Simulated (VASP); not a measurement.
# LiLaO3 (Pm-3m) in VASP: further runs

One crystal, LiLaO3, is run at these levels: PBEsol; tasks: single point.

Everything below comes from runs of VASP 6.6.1. Logs are shortened: lines on timing, memory, paths and dates and some standing lists are left out, and cuts for length are marked.

### Step 1. Starting point

Symmetry: Pm-3m, No. 221, cubic system. The conventional cell has a = 3.771 Å, b = 3.771 Å, c = 3.771 Å, α = 90.00°, β = 90.00°, γ = 90.00°. Li (site symmetry m-3m) is surrounded by 6 O at 1.89 Å. La (site symmetry m-3m) is surrounded by 12 O at 2.67 Å. O (site symmetry 4/mmm) is surrounded by 2 Li at 1.89 Å.

The cell comes from a database or a generator and needn't be the stable form of this composition.

### Step 2. Single point, PBEsol

File INCAR:

```
SYSTEM = LiLaO3
ALGO = Normal
EDIFF = 1E-7
ENCUT = 520
GGA = PS
ISIF = 2
ISMEAR = 1
LASPH = .True.
LCHARG = .False.
LREAL = .False.
LWAVE = .False.
NBANDS = 24
NELM = 100
PREC = Accurate
SIGMA = 0.15
```

File KPOINTS:

```
k-points
0
Gamma
  6 6 6
  0 0 0
```

File POSCAR:

```
LiLaO3
1.0
    3.7709684776      0.0000000000      0.0000000000
    0.0000000000      3.7709684776      0.0000000000
    0.0000000000      0.0000000000      3.7709684776
Li La O
1 1 3
Direct
    0.5000000000      0.5000000000      0.5000000000
    0.0000000000      0.0000000000      0.0000000000
    0.5000000000      0.5000000000      0.0000000000
    0.5000000000      0.0000000000      0.5000000000
    0.0000000000      0.5000000000      0.5000000000
```

Potentials or basis: VASP PAW PBE potentials, release 64 (Li_sv, La, O).

Launch:

```console
cat potpaw_PBE.64/Li_sv/POTCAR potpaw_PBE.64/La/POTCAR potpaw_PBE.64/O/POTCAR > POTCAR
mpirun -np 1 vasp_std > vasp.out
```

OUTCAR:

```text
SYSTEM = LiLaO3
   EDIFF = 1E-7
   ENCUT = 520
   GGA = PS
   ISIF = 2
   ISMEAR = 1
   LASPH = .True.
   LREAL = .False.
   NELM = 100
   PREC = Accurate

 ion  position               nearest neighbor table
   1  0.500  0.500  0.500-   3 1.89   4 1.89   5 1.89   3 1.89   4 1.89   5 1.89
   2  0.000  0.000  0.000-   3 2.67   4 2.67   5 2.67   4 2.67   5 2.67   3 2.67   5 2.67   5 2.67
                             3 2.67   4 2.67   4 2.67   3 2.67
   3  0.500  0.500  0.000-   1 1.89   1 1.89   2 2.67   2 2.67   2 2.67   2 2.67
   4  0.500  0.000  0.500-   1 1.89   1 1.89   2 2.67   2 2.67   2 2.67   2 2.67
   5  0.000  0.500  0.500-   1 1.89   1 1.89   2 2.67   2 2.67   2 2.67   2 2.67

  LATTYP: Found a simple cubic cell.
 ALAT       =     3.7709684776

  Lattice vectors:

 A1 = (   3.7709684776,   0.0000000000,   0.0000000000)
 A2 = (   0.0000000000,   3.7709684776,   0.0000000000)
 A3 = (   0.0000000000,   0.0000000000,   3.7709684776)

Analysis of symmetry for initial positions (statically):
=====================================================================
 Subroutine PRICEL returns:
 Original cell was already a primitive cell.

 Routine SETGRP: Setting up the symmetry group for a
 simple cubic supercell.

 Subroutine GETGRP returns: Found 48 space group operations
 (whereof 48 operations were pure point group operations)
 out of a pool of 48 trial point group operations.

The static configuration has the point symmetry O_h .

Analysis of symmetry for dynamics (positions and initial velocities):
=====================================================================
 Subroutine PRICEL returns:
 Original cell was already a primitive cell.

 Routine SETGRP: Setting up the symmetry group for a
 simple cubic supercell.

 Subroutine GETGRP returns: Found 48 space group operations
 (whereof 48 operations were pure point group operations)
 out of a pool of 48 trial point group operations.

The dynamic configuration has the point symmetry O_h .

 Subroutine INISYM returns: Found 48 space group operations
 (whereof 48 operations are pure point group operations),
 and found     1 'primitive' translations

----------------------------------------------------------------------------------------

                                     Primitive cell

  volume of cell :      53.6239

[... 88 lines left out ...]
   NELM   =    100;   NELMIN=  2; NELMDL= -5     # of ELM steps
   EDIFF  = 0.1E-06   stopping-criterion for ELM
   LREAL  =      F    real-space projection
   EDIFFG = 0.1E-05   stopping-criterion for IOM
   NSW    =      0    number of steps for IOM
   IBRION =     -1    ionic relax: 0-MD 1-quasi-New 2-CG
   NFREE  =      0    steps in history (QN), initial steepest desc. (CG)
   ISIF   =      2    stress and relaxation
   ISYM   =      2    0-nonsym 1-usesym 2-fastsym
   POTIM  = 0.5000    time-step for ionic-motion
   TEBEG  =    0.0;   TEEND  =   0.0 temperature during run
   PSTRESS=    0.0 pullay stress
   NELECT =      32.0000    total number of electrons
   NUPDOWN=      -1.0000    fix difference up-down
   EMIN   =  10.00;   EMAX   =-10.00  energy-range for DOS
   EFERMI =   0.00;   METHOD = LEGACY
   ISMEAR =     1;   SIGMA  =   0.15  broadening in eV -4-tet -1-fermi 0-gaus
   EFERMI_NEDOS =   21; number of points for ismear=-14 and -15
   IALGO  =     38    algorithm
   IMIX   =      4    mixing-type and parameters
     AMIX     =   0.40;   BMIX     =  1.00
     AMIX_MAG =   1.60;   BMIX_MAG =  1.00
  volume/ion in A,a.u.               =      10.72        72.37
  Fermi-wavevector in a.u.,A,eV,Ry     =   1.378284  2.604578 25.846521  1.899666
  Thomas-Fermi vector in A             =   2.503359
   LORBIT       =      0    0 simple, 1 ext, 2 COOP (PROOUT), +10 PAW based schemes
   GGA     = PS    functional components
   LHFCALC =     F    Hartree Fock is set to
   AEXX    =    0.0000 exact exchange contribution
   IVDW    =     0    specifies the selected vdW correction
   LEPSILON=     F    determine dielectric tensor
   LRPA    =     F    only Hartree local field effects (RPA)
 non-spin polarized calculation
 Methfessel and Paxton  Order N= 1 SIGMA  =   0.15
  energy-cutoff  :      520.00
  volume of cell :       53.62
 maximum number of plane-waves:      1472
   NGX = 15   NGY = 15   NGZ = 15

 number of electron      31.9999973 magnetization

 Free energy of the ion-electron system (eV)
  ---------------------------------------------------
  ext. energy  EPLUGINS =         0.00000000
  ---------------------------------------------------
  free energy    TOTEN  =       -32.81798110 eV

  energy without entropy =      -32.81105423  energy(sigma->0) =      -32.81567214

 E-fermi :   5.6640     XC(G=0): -11.6315

 val. band max:        5.6606007104   @ k =   0.5000   0.3333   0.3333
 cond. band min:       5.6734891322   @ k =   0.5000   0.3333   0.1667
 fundamental gap:      0.0128884218
 Fermi energy:         5.6640272349

 k-point     1 :       0.0000    0.0000    0.0000
  band No.  band energies     occupation
      1     -35.2750      2.00000
      2     -24.3977      2.00000
      3     -11.2683      2.00000
      4      -9.7838      2.00000
      5      -9.7838      2.00000
      6      -7.9147      2.00000
[... 529 lines left out ...]
     23      11.0651      0.00000
     24      11.0651      0.00000

------------------------ aborting loop because EDIFF is reached ----------------------------------------

  FORCE on cell =-STRESS in cart. coord.  units (eV):
  Direction    XX          YY          ZZ          XY          YZ          ZX
  --------------------------------------------------------------------------------------
  -------------------------------------------------------------------------------------
  Total       -1.1605286     -1.1605286     -1.1605286     -0.0000000      0.0000000      0.0000000
  in kB      -34.6743003    -34.6743003    -34.6743003     -0.0000000      0.0000000      0.0000000
  external PRESSURE =     -34.6743003 kB  Pullay stress =       0.0000000 kB

 VOLUME and BASIS-vectors are now :
 -----------------------------------------------------------------------------
  energy-cutoff  :      520.00
  volume of cell :       53.62
      direct lattice vectors                 reciprocal lattice vectors
     3.770968478  0.000000000  0.000000000     0.265183866  0.000000000  0.000000000
     0.000000000  3.770968478  0.000000000     0.000000000  0.265183866  0.000000000
     0.000000000  0.000000000  3.770968478     0.000000000  0.000000000  0.265183866

 POSITION                                       TOTAL-FORCE (eV/Angst)
 -----------------------------------------------------------------------------------
      1.88548      1.88548      1.88548         0.000000      0.000000      0.000000
      0.00000      0.00000      0.00000         0.000000      0.000000      0.000000
      1.88548      1.88548      0.00000         0.000000      0.000000      0.000000
      1.88548      0.00000      1.88548         0.000000      0.000000      0.000000
      0.00000      1.88548      1.88548         0.000000      0.000000      0.000000
 -----------------------------------------------------------------------------------
    total drift:                                0.000000      0.000000      0.000000

  FREE ENERGIE OF THE ION-ELECTRON SYSTEM (eV)
  ---------------------------------------------------
  free  energy   TOTEN  =       -32.8179810961 eV

  energy  without entropy=      -32.8110542275  energy(sigma->0) =      -32.81567214
```

stdout:

```text
POSCAR found type information on POSCAR LiLaO
 POSCAR found :  3 types and       5 ions
 scaLAPACK will be used
 -----------------------------------------------------------------------------
|                                                                             |
|                                                                             |
|     You enforced a specific xc type in the INCAR file but a different       |
|     I HOPE YOU KNOW WHAT YOU ARE DOING!                                     |
|                                                                             |
 -----------------------------------------------------------------------------

 LDA part: xc-table for (Slater+PW92), standard interpolation
 POSCAR, INCAR and KPOINTS ok, starting setup
 FFT: planning ... GRIDC
 FFT: planning ... GRID_SOFT
 FFT: planning ... GRID
 WAVECAR not read
 entering main loop
```

Wall time 15 s (1 thread of Intel Xeon 6975P-C (Granite Rapids), shared host); peak memory 0.18 GiB.

What came out:

```yaml
Free_energy: -32.8180 eV
Band_gap_on_the_k_mesh: none (metal or under the smearing width)
```

Caveat: the cutoff is under 1.25 times the usual one of these potentials, so pressure, stress and relaxed cells hold a basis-set (Pulay) error; the PAW data sets were made with another functional, which shifts forces and pressure a little.

(Continued in part 2 of 2.)
